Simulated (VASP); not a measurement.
# TiAlPt (P6_3/mmc) in VASP: relaxation of cell and atoms with r2SCAN

Aim: the relaxation of cell and atoms of TiAlPt with r2SCAN.

Everything below comes from runs of VASP 6.6.1. Logs are shortened: lines on timing, memory, paths and dates and some standing lists are left out, and cuts for length are marked.

## (1) The cell of the first run

Symmetry: P6_3/mmc, No. 194, hexagonal system. Conventional cell: a = 4.417 Å, b = 4.417 Å, c = 5.408 Å, α = 90.00°, β = 90.00°, γ = 120.00°. Ti (site symmetry -3m) has 2 Ti at 2.70 Å and 6 Al at 2.89 Å and 6 Pt at 2.89 Å within 3.6 Å. Al (site symmetry -6m2) has 5 Pt at 2.55 to 2.70 Å and 6 Ti at 2.89 Å within 3.4 Å. Within 3.4 Å of Pt (site symmetry -6m2) lie 5 Al at 2.55 to 2.70 Å and 6 Ti at 2.89 Å.

## (2) Relaxation of cell and atoms, r2SCAN

The input, POSCAR:

```
TiAlPt
1.0
    4.4168472520      0.0000000000      0.0000000000
   -2.2084236260      3.8251019249      0.0000000000
    0.0000000000      0.0000000000      5.4077110000
Ti Al Pt
2 2 2
Direct
    0.0000000000      0.0000000000      0.0000000000
    0.0000000000      0.0000000000      0.5000000000
    0.3333333300      0.6666666700      0.2500000000
    0.6666666700      0.3333333300      0.7500000000
    0.6666666700      0.3333333300      0.2500000000
    0.3333333300      0.6666666700      0.7500000000
```

The input, INCAR.step1:

```
ALGO     = Normal         # electronic algorithm
EDIFF    = 1E-4           # SCF threshold, eV
ENCUT    = 600            # plane-wave cutoff, eV
GGA      = PE             # functional
ISMEAR   = 0              # smearing method
LASPH    = T              # aspherical terms in the spheres
LCHARG   = F              # write CHGCAR
LREAL    = F              # projectors in reciprocal space
LWAVE    = T              # write WAVECAR
NELM     = 80             # most SCF steps
PREC     = Accurate       # precision mode
SIGMA    = 0.1            # smearing width, eV
```

The input, INCAR.step2:

```
ALGO     = Normal         # electronic algorithm
EDIFF    = 1E-6           # SCF threshold, eV
EDIFFG   = -0.01          # ionic threshold
ENCUT    = 600            # plane-wave cutoff, eV
IBRION   = 2              # ionic algorithm
ISIF     = 3              # what is computed and relaxed
ISMEAR   = 0              # smearing method
ISTART   = 1            
LASPH    = T              # aspherical terms in the spheres
LCHARG   = F              # write CHGCAR
LMIXTAU  = T            
LREAL    = F              # projectors in reciprocal space
LWAVE    = F              # write WAVECAR
METAGGA  = R2SCAN         # meta-GGA
NELM     = 80             # most SCF steps
NSW      = 100            # ionic steps
PREC     = Accurate       # precision mode
SIGMA    = 0.1            # smearing width, eV
```

The input, KPOINTS:

```
k-points
0
Gamma
  9 9 8
```

Potentials or basis: VASP PAW PBE potentials, release 64 (Ti_sv, Al, Pt).

The run is started by

```console
> cat potpaw_PBE.64/Ti_sv/POTCAR potpaw_PBE.64/Al/POTCAR potpaw_PBE.64/Pt/POTCAR > POTCAR
> cp INCAR.step1 INCAR
> mpirun -np 1 vasp_std > vasp.out
> cp INCAR.step2 INCAR
> mpirun -np 1 vasp_std > vasp.out
```

OUTCAR:

```text
EDIFF = 1E-6
   EDIFFG = -0.01
   ENCUT = 600
   IBRION = 2
   ISIF = 3
   ISMEAR = 0
   ISTART = 1
   LASPH = T
   LREAL = F
   METAGGA = R2SCAN
   NELM = 80
   NSW = 100
   PREC = Accurate

 ion  position               nearest neighbor table
   1  0.000  0.000  0.000-   2 2.70   2 2.70   4 2.89   5 2.89   6 2.89   3 2.89   4 2.89   5 2.89
                             3 2.89   6 2.89   4 2.89   5 2.89   3 2.89   6 2.89
   2  0.000  0.000  0.500-   1 2.70   1 2.70   4 2.89   5 2.89   6 2.89   3 2.89   4 2.89   5 2.89
                             3 2.89   6 2.89   4 2.89   5 2.89   3 2.89   6 2.89
   3  0.333  0.667  0.250-   5 2.55   5 2.55   5 2.55   6 2.70   6 2.70   1 2.89   2 2.89   2 2.89
                             1 2.89   2 2.89   1 2.89
   4  0.667  0.333  0.750-   6 2.55   6 2.55   6 2.55   5 2.70   5 2.70   1 2.89   2 2.89   1 2.89
                             2 2.89   1 2.89   2 2.89
   5  0.667  0.333  0.250-   3 2.55   3 2.55   3 2.55   4 2.70   4 2.70   1 2.89   2 2.89   1 2.89
                             2 2.89   1 2.89   2 2.89
   6  0.333  0.667  0.750-   4 2.55   4 2.55   4 2.55   3 2.70   3 2.70   1 2.89   2 2.89   2 2.89
                             1 2.89   2 2.89   1 2.89

  LATTYP: Found a hexagonal cell.
 ALAT       =     4.4168472520
 C/A-ratio  =     1.2243373364

  Lattice vectors:

 A1 = (   4.4168472520,   0.0000000000,   0.0000000000)
 A2 = (  -2.2084236260,   3.8251019249,   0.0000000000)
 A3 = (   0.0000000000,   0.0000000000,   5.4077110000)

Analysis of symmetry for initial positions (statically):
=====================================================================
 Subroutine PRICEL returns:
 Original cell was already a primitive cell.

 Routine SETGRP: Setting up the symmetry group for a
 hexagonal supercell.

 Subroutine GETGRP returns: Found 24 space group operations
 (whereof 12 operations were pure point group operations)
 out of a pool of 24 trial point group operations.

The static configuration has the point symmetry D_3d.
 The point group associated with its full space group is D_6h.

Analysis of symmetry for dynamics (positions and initial velocities):
=====================================================================
 Subroutine PRICEL returns:
 Original cell was already a primitive cell.

 Routine SETGRP: Setting up the symmetry group for a
 hexagonal supercell.

 Subroutine GETGRP returns: Found 24 space group operations
 (whereof 12 operations were pure point group operations)
 out of a pool of 24 trial point group operations.

The dynamic configuration has the point symmetry D_3d.
 The point group associated with its full space group is D_6h.

 Subroutine INISYM returns: Found 24 space group operations
 (whereof 12 operations are pure point group operations),
 and found     1 'primitive' translations

----------------------------------------------------------------------------------------

                                     Primitive cell

  volume of cell :      91.3627

  direct lattice vectors                    reciprocal lattice vectors
     4.416847252  0.000000000  0.000000000     0.226405837  0.130715471  0.000000000
    -2.208423626  3.825101925  0.000000000     0.000000000  0.261430942  0.000000000
     0.000000000  0.000000000  5.407711000     0.000000000  0.000000000  0.184921125

  length of vectors
     4.416847252  4.416847252  5.407711000     0.261430942  0.261430942  0.184921125

  position of ions in fractional coordinates (direct lattice)
     0.000000000  0.000000000  0.000000000
     0.000000000  0.000000000  0.500000000
     0.333333330  0.666666670  0.250000000
     0.666666670  0.333333330  0.750000000
     0.666666670  0.333333330  0.250000000
     0.333333330  0.666666670  0.750000000

  ion indices of the primitive-cell ions
   primitive index   ion index
                 1           1
                 2           2
                 3           3
                 4           4
                 5           5
                 6           6

----------------------------------------------------------------------------------------

 KPOINTS: k-points

Automatic generation of k-mesh.
 Grid dimensions read from file:
 generate k-points for:    9    9    8

 Generating k-lattice:

  Cartesian coordinates                     Fractional coordinates (reciprocal lattice)
     0.025156204  0.014523941  0.000000000     0.111111111  0.000000000  0.000000000
     0.000000000  0.029047882  0.000000000     0.000000000  0.111111111  0.000000000
     0.000000000  0.000000000  0.023115141     0.000000000  0.000000000  0.125000000

  Length of vectors
     0.029047882  0.029047882  0.023115141

  Shift w.r.t. Gamma in fractional coordinates (k-lattice)
     0.000000000  0.000000000  0.000000000

 Subroutine IBZKPT returns following result:
 ===========================================

 Found     60 irreducible k-points:

 Following reciprocal coordinates:
            Coordinates               Weight
  0.000000  0.000000  0.000000      1.000000
  0.111111 -0.000000  0.000000      6.000000
  0.222222  0.000000  0.000000      6.000000
  0.333333  0.000000  0.000000      6.000000
  0.444444  0.000000  0.000000      6.000000
  0.111111  0.111111  0.000000      6.000000
[... 16 lines left out ...]
  0.333333  0.222222  0.125000     24.000000
  0.333333  0.333333  0.125000      4.000000
 [... further k-points ...]
   k-points           NKPTS =     60   k-points in BZ     NKDIM =     60   number of bands    NBANDS=     30
   number of dos      NEDOS =    301   number of ions     NIONS =      6
   total plane-waves  NPLWV =  62208
   dimension x,y,z NGX =    36 NGY =   36 NGZ =   48
   dimension x,y,z NGXF=    72 NGYF=   72 NGZF=   96
   ions per type =               2   2   2
   NGX,Y,Z   is equivalent  to a cutoff of  13.55, 13.55, 14.76 a.u.
   NGXF,Y,Z  is equivalent  to a cutoff of  27.10, 27.10, 29.51 a.u.
 SYSTEM =  unknown system
   PREC   = accura    normal or accurate (medium, high low for compatibility)
   ISTART =      1    job   : 0-new  1-cont  2-samecut
   ICHARG =      0    charge: 1-file 2-atom 10-const
   ISPIN  =      1    spin polarized calculation?
   LNONCOLLINEAR =      F non collinear calculations
   LSORBIT =      F    spin-orbit coupling
   LASPH  =      T    aspherical Exc in radial PAW
   ENCUT  =  600.0 eV  44.10 Ry    6.64 a.u.   8.82  8.82 10.80*2*pi/ulx,y,z
   NELM   =     80;   NELMIN=  2; NELMDL=  0     # of ELM steps
   EDIFF  = 0.1E-05   stopping-criterion for ELM
   LREAL  =      F    real-space projection
   EDIFFG = -.1E-01   stopping-criterion for IOM
   NSW    =    100    number of steps for IOM
   IBRION =      2    ionic relax: 0-MD 1-quasi-New 2-CG
   NFREE  =      1    steps in history (QN), initial steepest desc. (CG)
   ISIF   =      3    stress and relaxation
   ISYM   =      2    0-nonsym 1-usesym 2-fastsym
   POTIM  = 0.5000    time-step for ionic-motion
   TEBEG  =    0.0;   TEEND  =   0.0 temperature during run
   PSTRESS=    0.0 pullay stress
   NELECT =      50.0000    total number of electrons
   NUPDOWN=      -1.0000    fix difference up-down
   EMIN   =  10.00;   EMAX   =-10.00  energy-range for DOS
   EFERMI =   0.00;   METHOD = LEGACY
   ISMEAR =     0;   SIGMA  =   0.10  broadening in eV -4-tet -1-fermi 0-gaus
   EFERMI_NEDOS =   21; number of points for ismear=-14 and -15
   IALGO  =     38    algorithm
   IMIX   =      4    mixing-type and parameters
     AMIX     =   0.40;   BMIX     =  1.00
     AMIX_MAG =   1.60;   BMIX_MAG =  1.00
  volume/ion in A,a.u.               =      15.23       102.76
  Fermi-wavevector in a.u.,A,eV,Ry     =   1.339086  2.530506 24.397313  1.793152
  Thomas-Fermi vector in A             =   2.467506
   LORBIT       =      0    0 simple, 1 ext, 2 COOP (PROOUT), +10 PAW based schemes
   METAGGA = R2SCAN    functional components
   LHFCALC =     F    Hartree Fock is set to
   AEXX    =    0.0000 exact exchange contribution
   IVDW    =     0    specifies the selected vdW correction
   LEPSILON=     F    determine dielectric tensor
   LRPA    =     F    only Hartree local field effects (RPA)
 conjugate gradient relaxation of ions
 non-spin polarized calculation
 Gauss-broadening in eV      SIGMA  =   0.10
  energy-cutoff  :      600.00
  volume of cell :       91.36
 maximum number of plane-waves:      3106
 NGX is ok and might be reduce to    36
   NGX = 17   NGY = 17   NGZ = 21

--------------------------------------- Ionic step        1  -------------------------------------------

 number of electron      49.9999996 magnetization

 Free energy of the ion-electron system (eV)
  ---------------------------------------------------
  ext. energy  EPLUGINS =         0.00000000
  ---------------------------------------------------
  free energy    TOTEN  =      -148.33658498 eV

  energy without entropy =     -148.31248240  energy(sigma->0) =     -148.32453369

------------------------ aborting loop because EDIFF is reached ----------------------------------------

  FORCE on cell =-STRESS in cart. coord.  units (eV):
  Direction    XX          YY          ZZ          XY          YZ          ZX
  --------------------------------------------------------------------------------------
  -------------------------------------------------------------------------------------
  Total       -0.1727477     -0.1727477      0.7196863      0.0000000      0.0000000      0.0000000
  in kB       -3.0293818     -3.0293818     12.6207437      0.0000000      0.0000000      0.0000000
  external PRESSURE =       2.1873267 kB  Pullay stress =       0.0000000 kB
[... 145 lines left out ...]
  energy  without entropy=     -148.3165684239  energy(sigma->0) =     -148.32799378

--------------------------------------- Ionic step        5  -------------------------------------------

 number of electron      49.9999997 magnetization

 Free energy of the ion-electron system (eV)
  ---------------------------------------------------
  ext. energy  EPLUGINS =         0.00000000
  ---------------------------------------------------
  free energy    TOTEN  =      -148.33961587 eV

  energy without entropy =     -148.31669225  energy(sigma->0) =     -148.32815406

 E-fermi :   9.9188     XC(G=0): -12.9783

 val. band max:        9.9152475778   @ k =   0.3333   0.1111   0.3750
 cond. band min:       9.9238522507   @ k =   0.2222   0.2222   0.3750
 fundamental gap:      0.0086046729
 Fermi energy:         9.9187614882

 k-point     1 :       0.0000    0.0000    0.0000
  band No.  band energies     occupation
      1     -49.6227      2.00000
      2     -49.5346      2.00000
      3     -24.9410      2.00000
      4     -24.9325      2.00000
      5     -24.9324      2.00000
      6     -24.8536      2.00000
[... 781 lines left out ...]
     29      10.6952      0.00000
     30      12.1232      0.00000

 [... further k-points ...]

------------------------ aborting loop because EDIFF is reached ----------------------------------------

  FORCE on cell =-STRESS in cart. coord.  units (eV):
  Direction    XX          YY          ZZ          XY          YZ          ZX
  --------------------------------------------------------------------------------------
  -------------------------------------------------------------------------------------
  Total        0.0024986      0.0024986     -0.0060774      0.0000000     -0.0000000     -0.0000000
  in kB        0.0437070      0.0437070     -0.1063086      0.0000000     -0.0000000     -0.0000000
  external PRESSURE =      -0.0062982 kB  Pullay stress =       0.0000000 kB
[... 21 lines left out ...]
  FREE ENERGIE OF THE ION-ELECTRON SYSTEM (eV)
  ---------------------------------------------------
  free  energy   TOTEN  =      -148.3396158663 eV

  energy  without entropy=     -148.3166922451  energy(sigma->0) =     -148.32815406

 reached required accuracy - stopping structural energy minimisation
```

It took 77 min on 1 thread of Oxide Virtual Turin-like, shared host; peak memory 0.38 GiB.

Results:

```yaml
Free_energy: -148.3396 eV
Relaxed_volume: 15.27 Å³/atom
Relaxed_cell: a = 4.406 Å, b = 4.406 Å, c = 5.448 Å, α = 90.00°, β = 90.00°, γ = 120.00°
Space_group_after_relaxing_to_0.1_Å: P6_3/mmc (No. 194)
Energy_gained_by_relaxing: 0.5 meV/atom
Ionic_steps: 5
Pressure_after_relaxing: 0.0 GPa
Band_gap_on_the_k_mesh: zero (bands 25 and 26 overlap by 1.33 eV)
```

Step by step:
| step | energy change (eV) | largest force (eV/Å) | pressure (GPa) | volume (Å³) |
| --- | --- | --- | --- | --- |
| 1 | 0.0000 | 0.0000 | 0.22 | 91.36 |
| 2 | -0.0028 | 0.0000 | -0.15 | 91.64 |
| 3 | -0.0029 | 0.0000 | -0.23 | 91.71 |
| 4 | -0.0028 | 0.0000 | 0.32 | 91.43 |
| 5 | -0.0030 | 0.0000 | 0.00 | 91.59 |

Final structure:
```
Ti Al Pt
1.0
     4.40616    0.00000    0.00000
    -2.20308    3.81585    0.00000
     0.00000    0.00000    5.44763
Ti Al Pt
2 2 2
Direct
  0.00000 0.00000 0.00000
  0.00000 0.00000 0.50000
  0.33333 0.66667 0.25000
  0.66667 0.33333 0.75000
  0.66667 0.33333 0.25000
  0.33333 0.66667 0.75000
```

Levels at points of the mesh, in eV from the Fermi level:
```tsv
k point	band 23	band 24	band 25	band 26	band 27	band 28
(0.00, 0.00, 0.00)	-1.74	-0.57	0.57	0.57	1.76	1.76
(0.00, 0.00, 0.50)	0.14	0.14	0.41	0.41	1.18	1.18
```

Caveat: the PAW data sets were made with another functional, which shifts forces and pressure a little; spin-orbit coupling is left out, which moves the levels of the heavy elements.
